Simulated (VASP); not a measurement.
# Which native defect does ZrC form most easily?, part 4 of 6

Which native defect is cheapest in ZrC, and how does that change with the growth condition? The start is a cell from a database of measured crystal structures.

VASP 6.6.1, plane waves and PAW; the level of theory is named at each step.

So far. Step 5 (Reference Zr): The run ended after 6 ionic steps, 0.018 eV below its first step, once forces and stress met EDIFFG = -0.02. Step 5 (Reference Zr): Energy at zero smearing: -18.16607 eV.

The database entry behind the starting cell differs from later determinations by our own check (an axis about 0.7 % long against later determinations), so it need not match the best structure at ambient conditions.

### Step 6. The defect cell, 53 atoms, defect Zr vacancy

This step: PBEsol; plane waves and PAW (Zr_sv, C) (VASP 6.6.1).

System of this step: Zr26C27. The cell holds 53 atoms: 26 Zr and 27 C. Cell: a = 9.910 Å, b = 9.910 Å, c = 9.910 Å, α = 60.0°, β = 60.0°, γ = 60.0°. It derives from ZrC. Nearest the centre at fractional (0.167, 0.167, 0.167): C39 at 2.34 Å, C31 at 2.34 Å, C37 at 2.34 Å, C28 at 2.34 Å, C30 at 2.34 Å, C36 at 2.34 Å, Zr2 at 3.30 Å, Zr18 at 3.30 Å.

The host is treated as a metal, since its gap is under 0.3 eV or closed. The run keeps 48 symmetry operations, which cuts the number of k-points but bars distortions that break them. The atoms relax at the host's fixed cell.

INCAR

```
SYSTEM = Zr26C27
PREC = Normal
ENCUT = 400
EDIFF = 1E-05
NELM = 120
ISMEAR = 1
SIGMA = 0.2
LREAL = Auto
ALGO = Fast
GGA = PS
NBANDS = 248
LASPH = .TRUE.
LORBIT = 11
LWAVE = .FALSE.
LCHARG = .TRUE.
KPAR = 4
NCORE = 2
IBRION = 2
NSW = 50
ISIF = 2
EDIFFG = -0.03
POTIM = 0.4
MAXMIX = 40
ISYM = 2
```

POSCAR

```
Zr26C27
1.0
    0.0000000000      7.0072393374      7.0072393374
    7.0072393374      0.0000000000      7.0072393374
    7.0072393374      7.0072393374      0.0000000000
Zr C
26 27
Direct
    0.1666666700      0.1666666700      0.5000000000
    0.1666666700      0.1666666700      0.8333333300
    0.1666666700      0.5000000000      0.1666666700
    0.1666666700      0.5000000000      0.5000000000
    0.1666666700      0.5000000000      0.8333333300
    0.1666666700      0.8333333300      0.1666666700
    0.1666666700      0.8333333300      0.5000000000
    0.1666666700      0.8333333300      0.8333333300
    0.5000000000      0.1666666700      0.1666666700
    0.5000000000      0.1666666700      0.5000000000
    0.5000000000      0.1666666700      0.8333333300
    0.5000000000      0.5000000000      0.1666666700
    0.5000000000      0.5000000000      0.5000000000
    0.5000000000      0.5000000000      0.8333333300
    0.5000000000      0.8333333300      0.1666666700
    0.5000000000      0.8333333300      0.5000000000
    0.5000000000      0.8333333300      0.8333333300
    0.8333333300      0.1666666700      0.1666666700
    0.8333333300      0.1666666700      0.5000000000
    0.8333333300      0.1666666700      0.8333333300
    0.8333333300      0.5000000000      0.1666666700
    0.8333333300      0.5000000000      0.5000000000
    0.8333333300      0.5000000000      0.8333333300
    0.8333333300      0.8333333300      0.1666666700
    0.8333333300      0.8333333300      0.5000000000
    0.8333333300      0.8333333300      0.8333333300
    0.0000000000      0.0000000000      0.0000000000
    0.0000000000      0.0000000000      0.3333333300
    0.0000000000      0.0000000000      0.6666666700
    0.0000000000      0.3333333300      0.0000000000
    0.0000000000      0.3333333300      0.3333333300
    0.0000000000      0.3333333300      0.6666666700
    0.0000000000      0.6666666700      0.0000000000
    0.0000000000      0.6666666700      0.3333333300
    0.0000000000      0.6666666700      0.6666666700
    0.3333333300      0.0000000000      0.0000000000
    0.3333333300      0.0000000000      0.3333333300
    0.3333333300      0.0000000000      0.6666666700
    0.3333333300      0.3333333300      0.0000000000
    0.3333333300      0.3333333300      0.3333333300
    0.3333333300      0.3333333300      0.6666666700
    0.3333333300      0.6666666700      0.0000000000
    0.3333333300      0.6666666700      0.3333333300
    0.3333333300      0.6666666700      0.6666666700
    0.6666666700      0.0000000000      0.0000000000
    0.6666666700      0.0000000000      0.3333333300
    0.6666666700      0.0000000000      0.6666666700
    0.6666666700      0.3333333300      0.0000000000
    0.6666666700      0.3333333300      0.3333333300
    0.6666666700      0.3333333300      0.6666666700
    0.6666666700      0.6666666700      0.0000000000
    0.6666666700      0.6666666700      0.3333333300
    0.6666666700      0.6666666700      0.6666666700
```

KPOINTS

```
Automatic mesh
0
Gamma
3 3 3
0 0 0
```

Potentials, in the order of the species: Zr_sv and C (PBE family, release 64).

Launch:

```bash
> mpirun -np 8 vasp_std
```

Log:

```text
[banner, memory and clock lines left out]
running    8 mpi-ranks, on    1 nodes
 distrk:  each k-point on    2 cores,    4 groups
 distr:  one band on    2 cores,    1 groups

 POSCAR found type information on POSCAR ZrC
 POSCAR found :  2 types and      53 ions
 [... a notice as in an earlier step ...]

 LDA part: xc-table for (Slater+PW92), standard interpolation
 POSCAR, INCAR and KPOINTS ok, starting setup
 FFT: planning ... GRIDC
 FFT: planning ... GRID_SOFT
 FFT: planning ... GRID
 WAVECAR not read
 entering main loop
       N       E                     dE             d eps       ncg     rms          rms(c)
DAV:   1     0.368703135363E+04    0.36870E+04   -0.19133E+05  1984   0.141E+03
DAV:   2    -0.180662014873E+03   -0.38677E+04   -0.37366E+04  2256   0.452E+02
DAV:   3    -0.577817941207E+03   -0.39716E+03   -0.38737E+03  2904   0.116E+02
DAV:   4    -0.612650093449E+03   -0.34832E+02   -0.34746E+02  2912   0.297E+01
DAV:   5    -0.615952143598E+03   -0.33021E+01   -0.33017E+01  2840   0.732E+00    0.109E+02
RMM:   6    -0.532799523348E+03    0.83153E+02   -0.42243E+02  2228   0.269E+01    0.511E+01
RMM:   7    -0.536482446214E+03   -0.36829E+01   -0.62525E+01  2657   0.109E+01    0.202E+01
RMM:   8    -0.536646499730E+03   -0.16405E+00   -0.11112E+01  2680   0.473E+00    0.594E+00
RMM:   9    -0.536213653242E+03    0.43285E+00   -0.32051E+00  2914   0.223E+00    0.289E+00
RMM:  10    -0.536339093155E+03   -0.12544E+00   -0.15841E+00  3201   0.147E+00    0.168E+00
RMM:  11    -0.536358488084E+03   -0.19395E-01   -0.44722E-01  2855   0.110E+00    0.839E-01
RMM:  12    -0.536368610215E+03   -0.10122E-01   -0.17215E-01  3239   0.578E-01    0.241E-01
RMM:  13    -0.536374271632E+03   -0.56614E-02   -0.68033E-02  3349   0.314E-01    0.170E-01
RMM:  14    -0.536376364884E+03   -0.20933E-02   -0.21983E-02  3509   0.198E-01    0.118E-01
WARNING in EDDRMM: call to ZHEGV failed, returncode =   8  4    173
RMM:  15    -0.536377351430E+03   -0.98655E-03   -0.10281E-02  3457   0.129E-01    0.851E-02
RMM:  16    -0.536377793957E+03   -0.44253E-03   -0.44559E-03  3324   0.806E-02    0.804E-02
WARNING in EDDRMM: call to ZHEGV failed, returncode =   6  3    161
WARNING in EDDRMM: call to ZHEGV failed, returncode =   6  3    181
RMM:  17    -0.536378041785E+03   -0.24783E-03   -0.22427E-03  3246   0.638E-02    0.156E-01
RMM:  18    -0.536378115234E+03   -0.73450E-04   -0.97212E-04  3169   0.464E-02    0.106E-01
RMM:  19    -0.536378152819E+03   -0.37584E-04   -0.54052E-04  3237   0.335E-02    0.569E-02
RMM:  20    -0.536378179939E+03   -0.27120E-04   -0.28314E-04  2268   0.214E-02    0.435E-02
RMM:  21    -0.536378192256E+03   -0.12317E-04   -0.16312E-04  2110   0.170E-02    0.333E-02
RMM:  22    -0.536378203992E+03   -0.11736E-04   -0.11411E-04  2316   0.184E-02    0.112E-02
WARNING in EDDRMM: call to ZHEGV failed, returncode =   8  4     47
RMM:  23    -0.536378208461E+03   -0.44690E-05   -0.57378E-05  1465   0.108E-02
   1 F= -.53637821E+03 E0= -.53638150E+03  d E =-.536378E+03
 curvature:   0.00 expect dE= 0.000E+00 dE for cont linesearch  0.000E+00
 trial: gam= 0.00000 g(F)=  0.565E+00 g(S)=  0.000E+00 ort = 0.000E+00 (trialstep = 0.100E+01)
 search vector abs. value=  0.565E+00
 bond charge predicted
       N       E                     dE             d eps       ncg     rms          rms(c)
DAV:   1    -0.536626958789E+03   -0.24875E+00   -0.80352E+01  2088   0.229E+01    0.193E+00
RMM:   2    -0.536800282569E+03   -0.17332E+00   -0.16917E+00  2298   0.349E+00    0.441E+00
RMM:   3    -0.536785157484E+03    0.15125E-01   -0.38404E-01  2865   0.116E+00    0.410E+00
RMM:   4    -0.536816709318E+03   -0.31552E-01   -0.96133E-02  3237   0.635E-01    0.483E+00
RMM:   5    -0.536731718137E+03    0.84991E-01   -0.16390E-01  2764   0.116E+00    0.141E+00
RMM:   6    -0.536734323803E+03   -0.26057E-02   -0.34668E-02  3126   0.408E-01    0.121E+00
RMM:   7    -0.536734265114E+03    0.58689E-04   -0.17248E-02  3114   0.333E-01    0.545E-01
RMM:   8    -0.536735466037E+03   -0.12009E-02   -0.76839E-03  2879   0.193E-01    0.751E-01
RMM:   9    -0.536733984311E+03    0.14817E-02   -0.75463E-03  3024   0.220E-01    0.150E-01
RMM:  10    -0.536734205355E+03   -0.22104E-03   -0.25696E-03  3276   0.921E-02    0.582E-02
RMM:  11    -0.536734287468E+03   -0.82113E-04   -0.79173E-04  3156   0.505E-02    0.607E-02
WARNING in EDDRMM: call to ZHEGV failed, returncode =   8  4    146
RMM:  12    -0.536734302679E+03   -0.15211E-04   -0.32088E-04  2886   0.321E-02    0.128E-02
RMM:  13    -0.536734316578E+03   -0.13898E-04   -0.16602E-04  2627   0.197E-02    0.276E-02
RMM:  14    -0.536734323702E+03   -0.71240E-05   -0.96572E-05  2411   0.164E-02
   2 F= -.53673432E+03 E0= -.53673677E+03  d E =-.356115E+00
[...]
WARNING in EDDRMM: call to ZHEGV failed, returncode =   6  3    213
WARNING in EDDRMM: call to ZHEGV failed, returncode =   6  3    215
[... from here on, the cycles between the ionic steps are left out ...]
   3 F= -.53675783E+03 E0= -.53676057E+03  d E =-.379624E+00
   4 F= -.53683261E+03 E0= -.53683671E+03  d E =-.747821E-01
   5 F= -.53684834E+03 E0= -.53685339E+03  d E =-.905114E-01
   6 F= -.53684843E+03 E0= -.53685356E+03  d E =-.906007E-01
[...]
WARNING in EDDRMM: call to ZHEGV failed, returncode =   8  4    139
   7 F= -.53685453E+03 E0= -.53685972E+03  d E =-.609571E-02
[...]
WARNING in EDDRMM: call to ZHEGV failed, returncode =   6  3    132
   8 F= -.53685441E+03 E0= -.53685958E+03  d E =-.597206E-02
   9 F= -.53685441E+03 E0= -.53685958E+03  d E =-.598142E-02
 curvature:  -0.51 expect dE=-0.303E-03 dE for cont linesearch -0.372E-06
 trial: gam= 0.07348 g(F)=  0.599E-03 g(S)=  0.000E+00 ort =-0.824E-04 (trialstep = 0.125E+01)
 search vector abs. value=  0.637E-03
 bond charge predicted
       N       E                     dE             d eps       ncg     rms          rms(c)
DAV:   1    -0.536854843552E+03   -0.43222E-03   -0.94489E-02  2064   0.694E-01    0.110E-01
RMM:   2    -0.536855149204E+03   -0.30565E-03   -0.18534E-03  2266   0.989E-02    0.188E-01
RMM:   3    -0.536855053717E+03    0.95487E-04   -0.43044E-04  2710   0.361E-02    0.141E-01
RMM:   4    -0.536854872044E+03    0.18167E-03   -0.31696E-04  2421   0.383E-02    0.465E-02
RMM:   5    -0.536854849978E+03    0.22066E-04   -0.25395E-04  2564   0.273E-02    0.149E-02
RMM:   6    -0.536854852795E+03   -0.28171E-05   -0.35762E-05  1700   0.106E-02
  10 F= -.53685485E+03 E0= -.53686000E+03  d E =-.437890E-03
 trial-energy change:   -0.000438  1 .order   -0.000428   -0.000739   -0.000117
 step:   1.4802(harm=  1.4802)  dis= 0.00133  next Energy=  -536.854854 (dE=-0.439E-03)
 reached required accuracy - stopping structural energy minimisation
```

Elapsed: 6.6 min, on 8 MPI ranks of AMD EPYC 7R43, shared host; peak memory 2.8 GiB; 52 min of CPU time.

From OUTCAR (step 6):

```text
   k-points           NKPTS =      4   k-points in BZ     NKDIM =      4   number of bands    NBANDS=    248

   NELECT =     420.0000    total number of electrons

 E-fermi :   9.0698

 k-point     1 :       0.0000    0.0000    0.0000
  band No.  band energies     occupation
    ...
    208       9.0760      0.94773
    209       9.0760      0.94773
    210       9.0995      0.75228
    211       9.0995      0.75228
    212       9.0997      0.75025
    213       9.1957      0.13463
    214       9.1959      0.13374
    215       9.1959      0.13374
    216      10.2303     -0.00000
    217      10.2310     -0.00000
    ...

  Total       -6.0192028     -6.0192028     -6.0192028      0.0000000      0.0000000     -0.0000000
  in kB      -14.0145355    -14.0145355    -14.0145355      0.0000000      0.0000000     -0.0000000
  external PRESSURE =     -14.0145355 kB  Pullay stress =       0.0000000 kB

 POSITION                                       TOTAL-FORCE (eV/Angst)
 -----------------------------------------------------------------------------------
      4.65256      4.65256      2.33575        -0.001944     -0.001944     -0.000000
      7.02618      7.02618      2.33575         0.001944      0.001944     -0.000000
      4.65256      2.33575      4.65256        -0.001944     -0.000000     -0.001944
      7.00790      4.67083      4.67083         0.002005     -0.002005     -0.002005
      9.34299      7.02618      4.65256        -0.000000      0.001944     -0.001944
      7.02618      2.33575      7.02618         0.001944     -0.000000      0.001944
      9.34299      4.65256      7.02618        -0.000000     -0.001944      0.001944
     11.67807      7.00790      7.00790        -0.002005      0.002005      0.002005
      2.33575      4.65256      4.65256        -0.000000     -0.001944     -0.001944
      4.67083      7.00790      4.67083        -0.002005      0.002005     -0.002005
      7.02618      9.34299      4.65256         0.001944     -0.000000     -0.001944
      4.67083      4.67083      7.00790        -0.002005     -0.002005      0.002005
      7.00790      7.00790      7.00790         0.002005      0.002005      0.002005
      9.34299      9.34299      6.99883        -0.000000     -0.000000      0.002516
      7.02618      4.65256      9.34299         0.001944     -0.001944     -0.000000
      9.34299      6.99883      9.34299        -0.000000      0.002516     -0.000000
     11.68714      9.34299      9.34299        -0.002516     -0.000000     -0.000000
      2.33575      7.02618      7.02618        -0.000000      0.001944      0.001944
      4.65256      9.34299      7.02618        -0.001944     -0.000000      0.001944
      7.00790     11.67807      7.00790         0.002005     -0.002005      0.002005
      4.65256      7.02618      9.34299        -0.001944      0.001944     -0.000000
      6.99883      9.34299      9.34299         0.002516     -0.000000     -0.000000
      9.34299     11.68714      9.34299        -0.000000     -0.002516     -0.000000
      7.00790      7.00790     11.67807         0.002005      0.002005     -0.002005
[...]
-----------------------------------------------------------------------------------
    total drift:                                0.000384      0.000449      0.001163

  FREE ENERGIE OF THE ION-ELECTRON SYSTEM (eV)
  ---------------------------------------------------
  free  energy   TOTEN  =      -536.8548527951 eV

  energy  without entropy=     -536.8703052518  energy(sigma->0) =     -536.86000361

[... 6 parts as in an earlier step ...]

[... 9 further parts left out ...]
```

Relaxation path:

```tsv
step	energy less that of the first step (eV)	largest force (eV/Å)
1	0.0000	1.0710
2	-0.3561	0.5929
3	-0.3796	0.3955
4	-0.4544	0.1794
5	-0.4701	0.1052
6	-0.4702	0.1043
7	-0.4763	0.0386
8	-0.4762	0.0381
9	-0.4762	0.0375
10	-0.4766	0.0070
```

The atoms that moved most (Å):

```tsv
atom	dx	dy	dz	length
C31	0.102	0.000	0.000	0.102
C28	0.000	0.000	-0.102	0.102
C30	0.000	-0.102	0.000	0.102
C36	-0.102	0.000	0.000	0.102
C37	0.000	0.102	0.000	0.102
C39	0.000	0.000	0.102	0.102
Zr18	0.000	0.019	0.019	0.027
Zr2	0.019	0.019	0.000	0.027
```

Numbers from this step:

| Item | Value |
| --- | --- |
| electronic cycles | 97 |
| electrons | 420 |
| free energy (TOTEN) | -536.8549 eV |
| energy at zero smearing | -536.8600 eV |
| Fermi energy | 9.070 eV |

Valence density in the ac plane at fractional y = 0.167, through the centre, with atoms of Zr within 0.45 Å of it. It is the smooth field of the valence electrons, not physical close to the nuclei.

Ten even steps from '_' (0.0 e/Å³) to '@' (5.5 e/Å³), each cell a mean:
```
________________________________________________________
____..::::..__________..::::..____________..::..________
____::**##==..________::++##++::________..==****--..____
____::**@@@@++..______..++@@@@**::________--%%@@##--____
______--##%%**::________::**%%##--________..==%%%%++..__
________::==--::__________..--==::__________..--==--..__
____________..________________..________________....____
________________________________________________________
________________________________________________________
____..::..____________..::::..____________..::..________
____::++**==..________::++##++::________..--****--..____
____::**@@%%==..______..++@@@@**::________--%%@@%%--____
____..--%%@@**::________::**@@##--..______..==%%%%++..__
________::====::__________..====::..________..--++--..__
____________..________________..________________....____
________________________________________________________
________________________________________________________
______________________..::::..____________..::..________
______________________::++##++::________..--****--..____
______________________..++@@@@**::________--##@@%%--____
________________________::**@@##--________..==%%%%++..__
__________________________::====::__________..--==--..__
______________________________..________________....____
________________________________________________________
```
Columns run along a (9.9 Å), rows up along c (9.9 Å). Atoms in or near the plane, at fractional coordinates: Zr at (0.17, 0.50), Zr at (0.17, 0.84), Zr at (0.50, 0.17), Zr at (0.50, 0.50), Zr at (0.50, 0.84), Zr at (0.84, 0.17), Zr at (0.84, 0.50), Zr at (0.83, 0.83).

The run ended after 10 ionic steps, 0.477 eV below its first step, once the forces on the free atoms met EDIFFG = -0.03.

The 6 first neighbours (C) lie 2.34 Å from the site in the perfect crystal and 2.44 Å on average after the relaxation (+4.3 %).

### Step 7. Energies of this defect, 53 atoms, defect vacancy, element Zr

This step: point defect, PBEsol; plane waves and PAW (VASP 6.6.1).

No new run; the numbers come from the runs before.

This step gave:

| Property | Result |
| --- | --- |
| formation energy of the neutral defect | 9.654 eV |
| host formation enthalpy | -0.9312 eV/atom |

Formation energy:

```tsv
formation energy (eV)	largest move (Å)
9.654	0.1015
```

E_f is E(defect cell) less E(perfect cell), corrected for the atoms exchanged with their references.

References, in eV an atom: C -9.632 (crystal Fd-3m) and Zr -9.083 (crystal P6_3/mmc). They were run at the supercell's cutoff and functional, without U, and count each element from its own phase.

[end of part 4 of 6]

[Lines on the potential files, build, host, timing and source positions are cut from VASP's logs without a mark.]

[Logs are printed without paths, hosts, clocks, repeated set-up lines and the standing remarks that a program may print on its own settings, such as how far it seeks lower states.]

[Hosts, paths, dates, database ids (printed as entryN), source tags and the programs' standing remarks are cut or masked in the printed files.]

[Runs that stopped without an error message from VASP are left out.]

[In band tables of VASP the shares of atoms and orbitals are scaled to a sum of 1 inside the atoms' spheres.]
